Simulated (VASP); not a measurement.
# Li (Im-3m) in VASP: notebook

The runs below take Li through single point, with PBE.

Program: VASP 6.6.1. These are calculated values, not measurements. Logs are shortened: lines on timing, memory, paths and dates and some standing lists are left out, and cuts for length are marked.

**1. The structure**

It takes space group Im-3m (No. 229, cubic). Conventional cell: a = 3.438 Å, b = 3.438 Å, c = 3.438 Å, α = 90.00°, β = 90.00°, γ = 90.00°. Around Li (site symmetry m-3m) lie 8 Li at 2.98 Å.

**2. Single point, PBE**

File INCAR:

```
SYSTEM = Li
PREC     = Accurate       ! precision mode
ENCUT    = 520            ! plane-wave cutoff, eV
EDIFF    = 1E-6           ! SCF threshold, eV
ISMEAR   = -1             ! smearing method
SIGMA    = 0.1            ! smearing width, eV
LREAL    = .False.        ! projectors in reciprocal space
LASPH    = .True.         ! aspherical terms in the spheres
NELM     = 60             ! most SCF steps
ALGO     = Normal         ! electronic algorithm
ISIF     = 2              ! what is computed and relaxed
LWAVE    = .False.        ! write WAVECAR
LCHARG   = .True.         ! write CHGCAR
GGA      = PE             ! functional
LELF     = .True.         ! ELF
LVHAR    = .True.       
NBANDS   = 8              ! bands
```

File KPOINTS:

```
Automatic mesh
0
Gamma
  12 12 12
  0 0 0
```

File POSCAR:

```
Li
1.0
   -1.7188307657      1.7188307657      1.7188307657
    1.7188307657     -1.7188307657      1.7188307657
    1.7188307657      1.7188307657     -1.7188307657
Li
1
Direct
    0.0000000000      0.0000000000      0.0000000000
```

Potentials or basis: VASP PAW PBE potentials, release 64 (Li_sv).

Started as:

```
$ cat potpaw_PBE.64/Li_sv/POTCAR > POTCAR
$ mpirun -np 1 vasp_std > vasp.out
```

OUTCAR:

```text
SYSTEM = Li
   PREC = Accurate
   ENCUT = 520
   EDIFF = 1E-6
   ISMEAR = -1
   LREAL = .False.
   LASPH = .True.
   NELM = 60
   ISIF = 2
   GGA = PE

 ion  position               nearest neighbor table
   1  0.000  0.000  0.000-

  LATTYP: Found a body centered cubic cell.
 ALAT       =     3.4376615314

  Lattice vectors:

 A1 = (  -1.7188307657,   1.7188307657,   1.7188307657)
 A2 = (   1.7188307657,  -1.7188307657,   1.7188307657)
 A3 = (   1.7188307657,   1.7188307657,  -1.7188307657)

Analysis of symmetry for initial positions (statically):
=====================================================================
 Subroutine PRICEL returns:
 Original cell was already a primitive cell.

 Routine SETGRP: Setting up the symmetry group for a
 body centered cubic supercell.

 Subroutine GETGRP returns: Found 48 space group operations
 (whereof 48 operations were pure point group operations)
 out of a pool of 48 trial point group operations.

The static configuration has the point symmetry O_h .

Analysis of symmetry for dynamics (positions and initial velocities):
=====================================================================
 Subroutine PRICEL returns:
 Original cell was already a primitive cell.

 Routine SETGRP: Setting up the symmetry group for a
 body centered cubic supercell.

 Subroutine GETGRP returns: Found 48 space group operations
 (whereof 48 operations were pure point group operations)
 out of a pool of 48 trial point group operations.

The dynamic configuration has the point symmetry O_h .

 Subroutine INISYM returns: Found 48 space group operations
 (whereof 48 operations are pure point group operations),
 and found     1 'primitive' translations

----------------------------------------------------------------------------------------

                                     Primitive cell

  volume of cell :      20.3123

  direct lattice vectors                    reciprocal lattice vectors
    -1.718830766  1.718830766  1.718830766     0.000000000  0.290895421  0.290895421
     1.718830766 -1.718830766  1.718830766     0.290895421  0.000000000  0.290895421
     1.718830766  1.718830766 -1.718830766     0.290895421  0.290895421  0.000000000

  length of vectors
     2.977102216  2.977102216  2.977102216     0.411388250  0.411388250  0.411388250

  position of ions in fractional coordinates (direct lattice)
     0.000000000  0.000000000  0.000000000

  ion indices of the primitive-cell ions
   primitive index   ion index
                 1           1

----------------------------------------------------------------------------------------

 KPOINTS: Automatic mesh

Automatic generation of k-mesh.
 Grid dimensions read from file:
 generate k-points for:   12   12   12

 Generating k-lattice:

  Cartesian coordinates                     Fractional coordinates (reciprocal lattice)
     0.000000000  0.024241285  0.024241285     0.083333333  0.000000000  0.000000000
     0.024241285  0.000000000  0.024241285     0.000000000  0.083333333  0.000000000
     0.024241285  0.024241285  0.000000000     0.000000000  0.000000000  0.083333333

  Length of vectors
     0.034282354  0.034282354  0.034282354

  Shift w.r.t. Gamma in fractional coordinates (k-lattice)
     0.000000000  0.000000000  0.000000000

 Subroutine IBZKPT returns following result:
 ===========================================

 Found     72 irreducible k-points:

 Following reciprocal coordinates:
            Coordinates               Weight
  0.000000  0.000000  0.000000      1.000000
  0.083333  0.000000  0.000000     12.000000
  0.166667  0.000000  0.000000     12.000000
  0.250000  0.000000  0.000000     12.000000
  0.333333  0.000000  0.000000     12.000000
  0.416667  0.000000  0.000000     12.000000
[... 16 lines left out ...]
  0.333333  0.083333  0.083333     24.000000
  0.416667  0.083333  0.083333     12.000000
 [... further k-points ...]
   k-points           NKPTS =     72   k-points in BZ     NKDIM =     72   number of bands    NBANDS=      8
   number of dos      NEDOS =    301   number of ions     NIONS =      1
   total plane-waves  NPLWV =  13824
   dimension x,y,z NGX =    24 NGY =   24 NGZ =   24
   dimension x,y,z NGXF=    48 NGYF=   48 NGZF=   48
   ions per type =               1
   NGX,Y,Z   is equivalent  to a cutoff of  13.40, 13.40, 13.40 a.u.
   NGXF,Y,Z  is equivalent  to a cutoff of  26.80, 26.80, 26.80 a.u.
 SYSTEM =  Li
   PREC   = accura    normal or accurate (medium, high low for compatibility)
   ISTART =      0    job   : 0-new  1-cont  2-samecut
   ICHARG =      2    charge: 1-file 2-atom 10-const
   ISPIN  =      1    spin polarized calculation?
   LNONCOLLINEAR =      F non collinear calculations
   LSORBIT =      F    spin-orbit coupling
   LASPH  =      T    aspherical Exc in radial PAW
   ENCUT  =  520.0 eV  38.22 Ry    6.18 a.u.   5.54  5.54  5.54*2*pi/ulx,y,z
   NELM   =     60;   NELMIN=  2; NELMDL= -5     # of ELM steps
   EDIFF  = 0.1E-05   stopping-criterion for ELM
   LREAL  =      F    real-space projection
   EDIFFG = 0.1E-04   stopping-criterion for IOM
   NSW    =      0    number of steps for IOM
   IBRION =     -1    ionic relax: 0-MD 1-quasi-New 2-CG
   NFREE  =      0    steps in history (QN), initial steepest desc. (CG)
   ISIF   =      2    stress and relaxation
   ISYM   =      2    0-nonsym 1-usesym 2-fastsym
   POTIM  = 0.5000    time-step for ionic-motion
   TEBEG  =    0.0;   TEEND  =   0.0 temperature during run
   PSTRESS=    0.0 pullay stress
   NELECT =       3.0000    total number of electrons
   NUPDOWN=      -1.0000    fix difference up-down
   EMIN   =  10.00;   EMAX   =-10.00  energy-range for DOS
   EFERMI =   0.00;   METHOD = LEGACY
   ISMEAR =    -1;   SIGMA  =   0.10  broadening in eV -4-tet -1-fermi 0-gaus
   EFERMI_NEDOS =   21; number of points for ismear=-14 and -15
   IALGO  =     38    algorithm
   IMIX   =      4    mixing-type and parameters
     AMIX     =   0.40;   BMIX     =  1.00
     AMIX_MAG =   1.60;   BMIX_MAG =  1.00
  volume/ion in A,a.u.               =      20.31       137.07
  Fermi-wavevector in a.u.,A,eV,Ry     =   0.865357  1.635288 10.188631  0.748843
  Thomas-Fermi vector in A             =   1.983589
   LORBIT       =      0    0 simple, 1 ext, 2 COOP (PROOUT), +10 PAW based schemes
   GGA     = PE    functional components
   LHFCALC =     F    Hartree Fock is set to
   AEXX    =    0.0000 exact exchange contribution
   IVDW    =     0    specifies the selected vdW correction
   LEPSILON=     F    determine dielectric tensor
   LRPA    =     F    only Hartree local field effects (RPA)
 non-spin polarized calculation
  energy-cutoff  :      520.00
  volume of cell :       20.31
 maximum number of plane-waves:       567
 NGX is ok and might be reduce to    24
   NGX = 11   NGY = 11   NGZ = 11

 number of electron       3.0000000 magnetization

 Free energy of the ion-electron system (eV)
  ---------------------------------------------------
  ext. energy  EPLUGINS =         0.00000000
  ---------------------------------------------------
  free energy    TOTEN  =        -1.91042099 eV

  energy without entropy =       -1.89189206  energy(sigma->0) =       -1.90115653

 E-fermi :   0.6098     XC(G=0):  -7.0389

 val. band max:        0.5903729405   @ k =   0.2500   0.2500   0.0000
 cond. band min:       0.6450056108   @ k =  -0.3333   0.4167   0.1667
 fundamental gap:      0.0546326704
 Fermi energy:         0.6098112755

 k-point     1 :       0.0000    0.0000    0.0000
  band No.  band energies     occupation
      1     -45.9125      2.00000
      2      -2.9380      2.00000
      3      15.2030      0.00000
      4      15.2030      0.00000
      5      15.2030      0.00000
      6      19.9699      0.00000
      7      19.9700      0.00000
      8      19.9700      0.00000

 k-point     2 :       0.0833    0.0000    0.0000
  band No.  band energies     occupation
      1     -45.9112      2.00000
      2      -2.8066      2.00000
      3      14.3062      0.00000
      4      14.5821      0.00000
      5      14.9747      0.00000
      6      18.3732      0.00000
      7      18.5780      0.00000
      8      20.0207      0.00000

 k-point     3 :       0.1667    0.0000    0.0000
  band No.  band energies     occupation
      1     -45.9078      2.00000
      2      -2.4125      2.00000
      3      11.9601      0.00000
      4      13.4464      0.00000
      5      14.3680      0.00000
      6      17.0345      0.00000
      7      17.4783      0.00000
      8      19.7978      0.00000

 k-point     4 :       0.2500    0.0000    0.0000
  band No.  band energies     occupation
      1     -45.9029      2.00000
      2      -1.7567      2.00000
      3       9.3022      0.00000
      4      12.4022      0.00000
      5      13.6300      0.00000
      6      15.8129      0.00000
      7      17.3031      0.00000
      8      20.2650      0.00000

 k-point     5 :       0.3333    0.0000    0.0000
  band No.  band energies     occupation
      1     -45.8981      2.00000
      2      -0.8552      2.00000
      3       6.8604      0.00000
      4      11.6140      0.00000
      5      12.9945      0.00000
      6      14.9362      0.00000
      7      17.4172      0.00000
      8      21.2094      0.00000
[... 177 lines left out ...]
 k-point    22 :       0.2500    0.0833    0.0833
  band No.  band energies     occupation
      1     -45.8971      2.00000
      2      -0.5832      1.99999
      3       6.9570      0.00000
      4      10.1396      0.00000
      5      10.8521      0.00000
      6      18.0694      0.00000
      7      18.7620      0.00000
      8      21.8974      0.00000

 k-point    23 :       0.3333    0.0833    0.0833
  band No.  band energies     occupation
      1     -45.8940      2.00000
      2       0.5008      1.49663
      3       4.9309      0.00000
      4       9.6491      0.00000
      5      10.4687      0.00000
      6      17.7987      0.00000
      7      19.0115      0.00000
      8      22.9497      0.00000

 k-point    24 :       0.4167    0.0833    0.0833
  band No.  band energies     occupation
      1     -45.8929      2.00000
      2       1.2139      0.00475
      3       3.9003      0.00000
      4       9.4843      0.00000
      5      10.3391      0.00000
      6      17.6881      0.00000
      7      19.1246      0.00000
      8      23.6958      0.00000

 [... further k-points ...]
[... 5 lines left out ...]
  --------------------------------------------------------------------------------------
  -------------------------------------------------------------------------------------
  Total       -0.0082093     -0.0082093     -0.0082093      0.0000000     -0.0000000     -0.0000000
  in kB       -0.6475238     -0.6475238     -0.6475238      0.0000000     -0.0000000     -0.0000000
  external PRESSURE =      -0.6475238 kB  Pullay stress =       0.0000000 kB

 VOLUME and BASIS-vectors are now :
 -----------------------------------------------------------------------------
  energy-cutoff  :      520.00
  volume of cell :       20.31
      direct lattice vectors                 reciprocal lattice vectors
    -1.718830766  1.718830766  1.718830766     0.000000000  0.290895421  0.290895421
     1.718830766 -1.718830766  1.718830766     0.290895421  0.000000000  0.290895421
     1.718830766  1.718830766 -1.718830766     0.290895421  0.290895421  0.000000000

 POSITION                                       TOTAL-FORCE (eV/Angst)
 -----------------------------------------------------------------------------------
      0.00000      0.00000      0.00000         0.000000      0.000000      0.000000
 -----------------------------------------------------------------------------------
    total drift:                               -0.000000      0.000000      0.000000

  FREE ENERGIE OF THE ION-ELECTRON SYSTEM (eV)
  ---------------------------------------------------
  free  energy   TOTEN  =        -1.9104209940 eV

  energy  without entropy=       -1.8918920583  energy(sigma->0) =       -1.90115653
```

It took 18 s on 1 thread of AMD EPYC 7R13, shared host; peak memory 0.1 GiB.

What came out:

- Free energy: -1.9104 eV
- Band gap on the k mesh: none (metal or under the smearing width)

Caveat: the cutoff is under 1.25 times the usual one of these potentials, so pressure, stress and relaxed cells hold a basis-set (Pulay) error.

**3. Single point, PBE**

This run uses another cell than the first one, of 20.96 Å³/atom, 1.032 times its volume.

File INCAR:

```
SYSTEM = Li
PREC = Accurate ; ENCUT = 520
EDIFF = 1E-6 ; ISMEAR = -1
SIGMA = 0.1 ; LREAL = .False.
LASPH = .True. ; NELM = 60
ALGO = Normal ; ISIF = 2
LWAVE = .False. ; LCHARG = .False.
GGA = PE ; NBANDS = 8
```

KPOINTS is that of step 2.

File POSCAR:

```
Li
1.0
   -1.7369250508      1.7369250508      1.7369250508
    1.7369250508     -1.7369250508      1.7369250508
    1.7369250508      1.7369250508     -1.7369250508
Li
1
Direct
    0.0000000000      0.0000000000      0.0000000000
```

Potentials or basis: VASP PAW PBE potentials, release 64 (Li_sv).

Started as:

```
$ cat potpaw_PBE.64/Li_sv/POTCAR > POTCAR
$ mpirun -np 1 vasp_std > vasp.out
```

OUTCAR:

```text
SYSTEM = Li
   PREC = Accurate
   ENCUT = 520
   EDIFF = 1E-6
   ISMEAR = -1
   LREAL = .False.
   LASPH = .True.
   NELM = 60
   ISIF = 2
   GGA = PE

 ion  position               nearest neighbor table
   1  0.000  0.000  0.000-

  LATTYP: Found a body centered cubic cell.
 ALAT       =     3.4738501016

  Lattice vectors:

 A1 = (  -1.7369250508,   1.7369250508,   1.7369250508)
 A2 = (   1.7369250508,  -1.7369250508,   1.7369250508)
 A3 = (   1.7369250508,   1.7369250508,  -1.7369250508)

Analysis of symmetry for initial positions (statically):
=====================================================================
 Subroutine PRICEL returns:
 Original cell was already a primitive cell.

 Routine SETGRP: Setting up the symmetry group for a
 body centered cubic supercell.

 Subroutine GETGRP returns: Found 48 space group operations
 (whereof 48 operations were pure point group operations)
 out of a pool of 48 trial point group operations.

The static configuration has the point symmetry O_h .

Analysis of symmetry for dynamics (positions and initial velocities):
=====================================================================
 Subroutine PRICEL returns:
[... 152 lines left out ...]

  energy without entropy =       -1.89116089  energy(sigma->0) =       -1.90045697

 E-fermi :   0.5224     XC(G=0):  -6.9630

 val. band max:        0.5017689341   @ k =   0.2500   0.2500   0.0000
 cond. band min:       0.5535839230   @ k =  -0.3333   0.4167   0.1667
 fundamental gap:      0.0518149890
 Fermi energy:         0.5224311166

 k-point     1 :       0.0000    0.0000    0.0000
  band No.  band energies     occupation
      1     -46.0524      2.00000
      2      -2.9826      2.00000
      3      14.7919      0.00000
      4      14.7919      0.00000
      5      14.7919      0.00000
      6      19.4948      0.00000
      7      19.4950      0.00000
      8      19.4950      0.00000
[... 243 lines left out ...]
 k-point    24 :       0.4167    0.0833    0.0833
  band No.  band energies     occupation
      1     -46.0351      2.00000
      2       1.1272      0.00472
      3       3.7209      0.00000
      4       9.2222      0.00000
      5      10.0156      0.00000
      6      17.2521      0.00000
      7      18.6242      0.00000
      8      23.1329      0.00000

 [... further k-points ...]
[... 5 lines left out ...]
  --------------------------------------------------------------------------------------
  -------------------------------------------------------------------------------------
  Total       -0.0616123     -0.0616123     -0.0616123      0.0000000     -0.0000000      0.0000000
  in kB       -4.7094966     -4.7094966     -4.7094966      0.0000000     -0.0000000      0.0000000
  external PRESSURE =      -4.7094966 kB  Pullay stress =       0.0000000 kB

 VOLUME and BASIS-vectors are now :
 -----------------------------------------------------------------------------
  energy-cutoff  :      520.00
  volume of cell :       20.96
      direct lattice vectors                 reciprocal lattice vectors
    -1.736925051  1.736925051  1.736925051     0.000000000  0.287865040  0.287865040
     1.736925051 -1.736925051  1.736925051     0.287865040  0.000000000  0.287865040
     1.736925051  1.736925051 -1.736925051     0.287865040  0.287865040  0.000000000

 POSITION                                       TOTAL-FORCE (eV/Angst)
 -----------------------------------------------------------------------------------
      0.00000      0.00000      0.00000         0.000000     -0.000000     -0.000000
 -----------------------------------------------------------------------------------
    total drift:                               -0.000000     -0.000000      0.000000

  FREE ENERGIE OF THE ION-ELECTRON SYSTEM (eV)
  ---------------------------------------------------
  free  energy   TOTEN  =        -1.9097530538 eV

  energy  without entropy=       -1.8911608915  energy(sigma->0) =       -1.90045697
```

OSZICAR:

```text
N       E                     dE             d eps       ncg     rms          rms(c)
DAV:   1    -0.529047950086E-01   -0.52905E-01   -0.69592E+02  1152   0.255E+02
DAV:   2    -0.188945616266E+01   -0.18366E+01   -0.18022E+01  1712   0.357E+01
DAV:   3    -0.191130470775E+01   -0.21849E-01   -0.21806E-01  1344   0.293E+00
DAV:   4    -0.191145416240E+01   -0.14945E-03   -0.14945E-03  1760   0.243E-01
DAV:   5    -0.191145459339E+01   -0.43099E-06   -0.43101E-06  1392   0.102E-02    0.233E-01
DAV:   6    -0.191031097352E+01    0.11436E-02   -0.28485E-04  1856   0.673E-02    0.132E-01
DAV:   7    -0.190975294385E+01    0.55803E-03   -0.67091E-04  1832   0.102E-01    0.274E-02
DAV:   8    -0.190975305384E+01   -0.10999E-06   -0.67099E-06  1328   0.187E-02
   1 F= -.19097531E+01 E0= -.19004570E+01  d E =-.185922E-01
```

It took 17 s on 1 thread of AMD EPYC 7R13, shared host; peak memory 0.1 GiB.

Results:

* Free energy: -1.9098 eV
* Band gap on the k mesh: none (metal or under the smearing width)

Levels at points of the mesh, in eV from the Fermi level:
```
           k point  band 1  band 2  band 3  band 4  band 5  band 6
(0.00, 0.00, 0.00)  -46.57   -3.51   14.27   14.27   14.27   18.97
(0.50, 0.00, 0.00)  -46.56    0.26    3.16   10.13   11.58   13.36
(0.50, 0.50, 0.50)  -46.55    5.41    5.41    5.41    7.64    7.64
```

Caveat: the cutoff is under 1.25 times the usual one of these potentials, so pressure, stress and relaxed cells hold a basis-set (Pulay) error.

(Part 1 of 2 ends here.)
